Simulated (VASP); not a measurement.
# YSi2Rh2 (I4/mmm) in VASP: single point with LDA

Aim: the single point of YSi2Rh2 with LDA.

Program: VASP 6.6.1. These are calculated values, not measurements. Logs are shortened: lines on timing, memory, paths and dates and some standing lists are left out, and cuts for length are marked.

### Step 1. The cell of the first run

Symmetry: I4/mmm, No. 139, tetragonal system. The conventional cell has a = 4.058 Å, b = 4.058 Å, c = 10.005 Å, α = 90.00°, β = 90.00°, γ = 90.00°. Y (site symmetry 4/mmm) has 10 Si at 3.12 to 3.78 Å and 8 Rh at 3.22 Å and 4 Y at 4.06 Å within 4.1 Å. Within 3.2 Å of Si (site symmetry 4mm) lie 4 Rh at 2.40 Å and 1 Si at 2.44 Å and 4 Y at 3.12 Å. Within 3.3 Å of Rh (site symmetry -4m2) lie 4 Si at 2.40 Å and 4 Rh at 2.87 Å and 4 Y at 3.22 Å.

### Step 2. Single point, LDA

INCAR

```
SYSTEM = YSi2Rh2
ALGO = Normal ; EDIFF = 1E-7
ENCUT = 520 ; ISIF = 2
ISMEAR = 0 ; LASPH = .True.
LCHARG = .False. ; LREAL = .False.
LWAVE = .False. ; NBANDS = 32
NELM = 100 ; PREC = Accurate
SIGMA = 0.1
```

KPOINTS

```
k-points
0
Gamma
  12 12 12
  0 0 0
```

POSCAR

```
YSi2Rh2
1.0
   -2.0287538589      2.0287538589      5.0024264252
    2.0287538589     -2.0287538589      5.0024264252
    2.0287538589      2.0287538589     -5.0024264252
Y Si Rh
1 2 2
Direct
    0.0000000000      0.0000000000      0.0000000000
    0.3781668103      0.3781668103      0.0000000000
    0.6218331897      0.6218331897      0.0000000000
    0.7500000000      0.2500000000      0.5000000000
    0.2500000000      0.7500000000      0.5000000000
```

Potentials or basis: VASP PAW LDA potentials, release 64 (Y_sv, Si, Rh_pv).

The run is started by

```console
cat potpaw_LDA.64/Y_sv/POTCAR potpaw_LDA.64/Si/POTCAR potpaw_LDA.64/Rh_pv/POTCAR > POTCAR
mpirun -np 1 vasp_std > vasp.out
```

OUTCAR:

```text
SYSTEM = YSi2Rh2
   EDIFF = 1E-7
   ENCUT = 520
   ISIF = 2
   ISMEAR = 0
   LASPH = .True.
   LREAL = .False.
   NELM = 100
   PREC = Accurate

 ion  position               nearest neighbor table
   1  0.000  0.000  0.000-   3 3.12   3 3.12   3 3.12   2 3.12   3 3.12   2 3.12   2 3.12   2 3.12
                             5 3.22   4 3.22   5 3.22   4 3.22   4 3.22   4 3.22   5 3.22   5 3.22
   2  0.378  0.378  0.000-   4 2.40   5 2.40   5 2.40   4 2.40   3 2.44   1 3.12   1 3.12   1 3.12
                             1 3.12
   3  0.622  0.622  0.000-   5 2.40   4 2.40   4 2.40   5 2.40   2 2.44   1 3.12   1 3.12   1 3.12
                             1 3.12
   4  0.750  0.250  0.500-   2 2.40   3 2.40   2 2.40   3 2.40   5 2.87   5 2.87   5 2.87   5 2.87
                             1 3.22   1 3.22   1 3.22   1 3.22
   5  0.250  0.750  0.500-   2 2.40   3 2.40   2 2.40   3 2.40   4 2.87   4 2.87   4 2.87   4 2.87
                             1 3.22   1 3.22   1 3.22   1 3.22

  LATTYP: Found a body centered tetragonal cell.
 ALAT       =     4.0575077178
 C/A-ratio  =     2.4657631103

  Lattice vectors:

 A1 = (  -2.0287538589,   2.0287538589,   5.0024264252)
 A2 = (   2.0287538589,  -2.0287538589,   5.0024264252)
 A3 = (   2.0287538589,   2.0287538589,  -5.0024264252)

Analysis of symmetry for initial positions (statically):
=====================================================================
 Subroutine PRICEL returns:
 Original cell was already a primitive cell.

 Routine SETGRP: Setting up the symmetry group for a
 body centered tetragonal supercell.

 Subroutine GETGRP returns: Found 16 space group operations
 (whereof 16 operations were pure point group operations)
 out of a pool of 16 trial point group operations.

The static configuration has the point symmetry D_4h.

Analysis of symmetry for dynamics (positions and initial velocities):
=====================================================================
 Subroutine PRICEL returns:
 Original cell was already a primitive cell.

 Routine SETGRP: Setting up the symmetry group for a
 body centered tetragonal supercell.

 Subroutine GETGRP returns: Found 16 space group operations
 (whereof 16 operations were pure point group operations)
 out of a pool of 16 trial point group operations.

The dynamic configuration has the point symmetry D_4h.

 Subroutine INISYM returns: Found 16 space group operations
 (whereof 16 operations are pure point group operations),
 and found     1 'primitive' translations

----------------------------------------------------------------------------------------

                                     Primitive cell

  volume of cell :      82.3568

  direct lattice vectors                    reciprocal lattice vectors
    -2.028753859  2.028753859  5.002426425     0.000000000  0.246456709  0.099951495
     2.028753859 -2.028753859  5.002426425     0.246456709  0.000000000  0.099951495
     2.028753859  2.028753859 -5.002426425     0.246456709  0.246456709  0.000000000

  length of vectors
     5.766797602  5.766797602  5.766797602     0.265953400  0.265953400  0.348542421

  position of ions in fractional coordinates (direct lattice)
     0.000000000  0.000000000  0.000000000
     0.378166810  0.378166810  0.000000000
     0.621833190  0.621833190  0.000000000
     0.750000000  0.250000000  0.500000000
     0.250000000  0.750000000  0.500000000

  ion indices of the primitive-cell ions
   primitive index   ion index
                 1           1
                 2           2
                 3           3
                 4           4
                 5           5

----------------------------------------------------------------------------------------

 KPOINTS: k-points

Automatic generation of k-mesh.
 Grid dimensions read from file:
 generate k-points for:   12   12   12

 Generating k-lattice:

  Cartesian coordinates                     Fractional coordinates (reciprocal lattice)
     0.000000000  0.020538059  0.008329291     0.083333333  0.000000000 -0.000000000
     0.020538059  0.000000000  0.008329291     0.000000000  0.083333333 -0.000000000
     0.020538059  0.020538059  0.000000000     0.000000000  0.000000000  0.083333333

  Length of vectors
     0.022162783  0.022162783  0.029045202

  Shift w.r.t. Gamma in fractional coordinates (k-lattice)
     0.000000000  0.000000000  0.000000000

 Subroutine IBZKPT returns following result:
 ===========================================

 Found    163 irreducible k-points:

 Following reciprocal coordinates:
            Coordinates               Weight
  0.000000  0.000000  0.000000      1.000000
  0.083333  0.000000 -0.000000      8.000000
  0.166667 -0.000000  0.000000      8.000000
  0.250000  0.000000 -0.000000      8.000000
  0.333333 -0.000000  0.000000      8.000000
  0.416667  0.000000  0.000000      8.000000
[... 16 lines left out ...]
  0.500000  0.166667  0.000000     16.000000
 -0.416667  0.166667  0.000000     16.000000
 [... further k-points ...]
   k-points           NKPTS =    163   k-points in BZ     NKDIM =    163   number of bands    NBANDS=     32
   number of dos      NEDOS =    301   number of ions     NIONS =      5
   total plane-waves  NPLWV = 110592
   dimension x,y,z NGX =    48 NGY =   48 NGZ =   48
   dimension x,y,z NGXF=    96 NGYF=   96 NGZF=   96
   ions per type =               1   2   2
   NGX,Y,Z   is equivalent  to a cutoff of  13.84, 13.84, 13.84 a.u.
   NGXF,Y,Z  is equivalent  to a cutoff of  27.67, 27.67, 27.67 a.u.
 SYSTEM =  YSi2Rh2
   PREC   = accura    normal or accurate (medium, high low for compatibility)
   ISTART =      0    job   : 0-new  1-cont  2-samecut
   ICHARG =      2    charge: 1-file 2-atom 10-const
   ISPIN  =      1    spin polarized calculation?
   LNONCOLLINEAR =      F non collinear calculations
   LSORBIT =      F    spin-orbit coupling
   LASPH  =      T    aspherical Exc in radial PAW
   ENCUT  =  520.0 eV  38.22 Ry    6.18 a.u.  10.72 10.72 10.72*2*pi/ulx,y,z
   NELM   =    100;   NELMIN=  2; NELMDL= -5     # of ELM steps
   EDIFF  = 0.1E-06   stopping-criterion for ELM
   LREAL  =      F    real-space projection
   EDIFFG = 0.1E-05   stopping-criterion for IOM
   NSW    =      0    number of steps for IOM
   IBRION =     -1    ionic relax: 0-MD 1-quasi-New 2-CG
   NFREE  =      0    steps in history (QN), initial steepest desc. (CG)
   ISIF   =      2    stress and relaxation
   ISYM   =      2    0-nonsym 1-usesym 2-fastsym
   POTIM  = 0.5000    time-step for ionic-motion
   TEBEG  =    0.0;   TEEND  =   0.0 temperature during run
   PSTRESS=    0.0 pullay stress
   NELECT =      49.0000    total number of electrons
   NUPDOWN=      -1.0000    fix difference up-down
   EMIN   =  10.00;   EMAX   =-10.00  energy-range for DOS
   EFERMI =   0.00;   METHOD = LEGACY
   ISMEAR =     0;   SIGMA  =   0.10  broadening in eV -4-tet -1-fermi 0-gaus
   EFERMI_NEDOS =   21; number of points for ismear=-14 and -15
   IALGO  =     38    algorithm
   IMIX   =      4    mixing-type and parameters
     AMIX     =   0.40;   BMIX     =  1.00
     AMIX_MAG =   1.60;   BMIX_MAG =  1.00
  volume/ion in A,a.u.               =      16.47       111.15
  Fermi-wavevector in a.u.,A,eV,Ry     =   1.376915  2.601992 25.795207  1.895894
  Thomas-Fermi vector in A             =   2.502116
   LORBIT       =      0    0 simple, 1 ext, 2 COOP (PROOUT), +10 PAW based schemes
   GGA     = CA    functional components
   LHFCALC =     F    Hartree Fock is set to
   AEXX    =    0.0000 exact exchange contribution
   IVDW    =     0    specifies the selected vdW correction
   LEPSILON=     F    determine dielectric tensor
   LRPA    =     F    only Hartree local field effects (RPA)
 non-spin polarized calculation
 Gauss-broadening in eV      SIGMA  =   0.10
  energy-cutoff  :      520.00
  volume of cell :       82.36
 maximum number of plane-waves:      2241
 NGX is ok and might be reduce to    48
   NGX = 21   NGY = 21   NGZ = 21

 number of electron      49.0000005 magnetization

 Free energy of the ion-electron system (eV)
  ---------------------------------------------------
  ext. energy  EPLUGINS =         0.00000000
  ---------------------------------------------------
  free energy    TOTEN  =       -42.09613298 eV

  energy without entropy =      -42.08412319  energy(sigma->0) =      -42.09012809

 E-fermi :   8.5674     XC(G=0): -12.0349

 val. band max:        8.5668192230   @ k =   0.0000   0.0000   0.0000
 cond. band min:       8.5730582599   @ k =  -0.2500   0.2500   0.2500
 fundamental gap:      0.0062390369
 Fermi energy:         8.5674402309

 k-point     1 :       0.0000    0.0000    0.0000
  band No.  band energies     occupation
      1     -38.0256      2.00000
      2     -38.0256      2.00000
      3     -37.8337      2.00000
      4     -37.8337      2.00000
      5     -37.8310      2.00000
      6     -37.7863      2.00000
[... 24 lines left out ...]
     31      12.6773      0.00000
     32      14.2458      0.00000

 k-point     2 :       0.0833    0.0000   -0.0000
  band No.  band energies     occupation
      1     -38.0226      2.00000
      2     -38.0224      2.00000
      3     -37.8372      2.00000
      4     -37.8370      2.00000
      5     -37.8302      2.00000
      6     -37.7870      2.00000
[... 24 lines left out ...]
     31      13.0285      0.00000
     32      13.7165      0.00000

 k-point     3 :       0.1667   -0.0000    0.0000
  band No.  band energies     occupation
      1     -38.0139      2.00000
      2     -38.0129      2.00000
      3     -37.8477      2.00000
      4     -37.8466      2.00000
      5     -37.8280      2.00000
      6     -37.7892      2.00000
[... 24 lines left out ...]
     31      13.2049      0.00000
     32      13.8123      0.00000

 k-point     4 :       0.2500    0.0000   -0.0000
  band No.  band energies     occupation
      1     -37.9997      2.00000
      2     -37.9977      2.00000
      3     -37.8641      2.00000
      4     -37.8620      2.00000
      5     -37.8244      2.00000
      6     -37.7926      2.00000
[... 654 lines left out ...]
     31      13.1898      0.00000
     32      13.6516      0.00000

 k-point    23 :       0.5000    0.1667    0.0000
  band No.  band energies     occupation
      1     -37.9918      2.00000
      2     -37.9916      2.00000
      3     -37.8731      2.00000
      4     -37.8731      2.00000
      5     -37.8083      2.00000
      6     -37.8081      2.00000
[... 24 lines left out ...]
     31      13.1554      0.00000
     32      13.4876      0.00000

 k-point    24 :      -0.4167    0.1667    0.0000
  band No.  band energies     occupation
      1     -38.0109      2.00000
      2     -37.9683      2.00000
      3     -37.8966      2.00000
      4     -37.8533      2.00000
      5     -37.8132      2.00000
      6     -37.8033      2.00000
[... 24 lines left out ...]
     31      13.2264      0.00000
     32      13.4838      0.00000

 [... further k-points ...]
[... 5 lines left out ...]
  --------------------------------------------------------------------------------------
  -------------------------------------------------------------------------------------
  Total       -4.4595336     -4.4595336     -4.0466269      0.0000000     -0.0000000      0.0000000
  in kB      -86.7562171    -86.7562171    -78.7234870      0.0000000     -0.0000000      0.0000000
  external PRESSURE =     -84.0786404 kB  Pullay stress =       0.0000000 kB

 VOLUME and BASIS-vectors are now :
 -----------------------------------------------------------------------------
  energy-cutoff  :      520.00
  volume of cell :       82.36
      direct lattice vectors                 reciprocal lattice vectors
    -2.028753859  2.028753859  5.002426425     0.000000000  0.246456709  0.099951495
     2.028753859 -2.028753859  5.002426425     0.246456709  0.000000000  0.099951495
     2.028753859  2.028753859 -5.002426425     0.246456709  0.246456709  0.000000000

 POSITION                                       TOTAL-FORCE (eV/Angst)
 -----------------------------------------------------------------------------------
      0.00000      0.00000      0.00000         0.000000      0.000000     -0.000000
      0.00000      0.00000      3.78350        -0.000000     -0.000000     -0.329873
      0.00000      0.00000      6.22135        -0.000000     -0.000000      0.329873
      0.00000      2.02875      2.50121         0.000000      0.000000      0.000000
      2.02875      0.00000      2.50121         0.000000      0.000000      0.000000
 -----------------------------------------------------------------------------------
    total drift:                               -0.000000     -0.000000      0.000000

  FREE ENERGIE OF THE ION-ELECTRON SYSTEM (eV)
  ---------------------------------------------------
  free  energy   TOTEN  =       -42.0961329816 eV

  energy  without entropy=      -42.0841231946  energy(sigma->0) =      -42.09012809
```

Run time: 23 min. Hardware: 1 thread of Intel Xeon Platinum 8259CL at 2.50GHz (Skylake/Cascade Lake), shared host; peak memory 0.58 GiB.

What came out:

- Free energy: -42.0961 eV
- Pressure: -8.4 GPa
- Largest force: 0.330 eV/Å
- Band gap on the k mesh: zero (an odd number of electrons rules out a gap without spin polarisation)

Forces on the atoms (eV/Å):
```
Y    0.000  0.000  0.000
Si   0.000  0.000 -0.330
Si   0.000  0.000  0.330
Rh   0.000  0.000  0.000
Rh   0.000  0.000  0.000
```

Levels at points of the mesh, in eV from the Fermi level:
| k point | band 23 | band 24 | band 25 | band 26 | band 27 | band 28 |
| --- | --- | --- | --- | --- | --- | --- |
| (0.00, 0.00, 0.00) | -0.81 | -0.81 | -0.46 | 0.00 | 2.20 | 2.20 |
| (0.50, 0.00, 0.00) | -2.15 | -1.38 | -0.10 | 1.93 | 2.07 | 2.87 |
| (0.50, 0.50, 0.00) | -1.75 | -1.68 | -1.30 | 0.52 | 0.79 | 3.42 |
| (0.50, 0.50, 0.50) | -0.40 | 0.00 | 0.01 | 1.38 | 2.33 | 3.41 |

Caveat: the cell stands under tension.
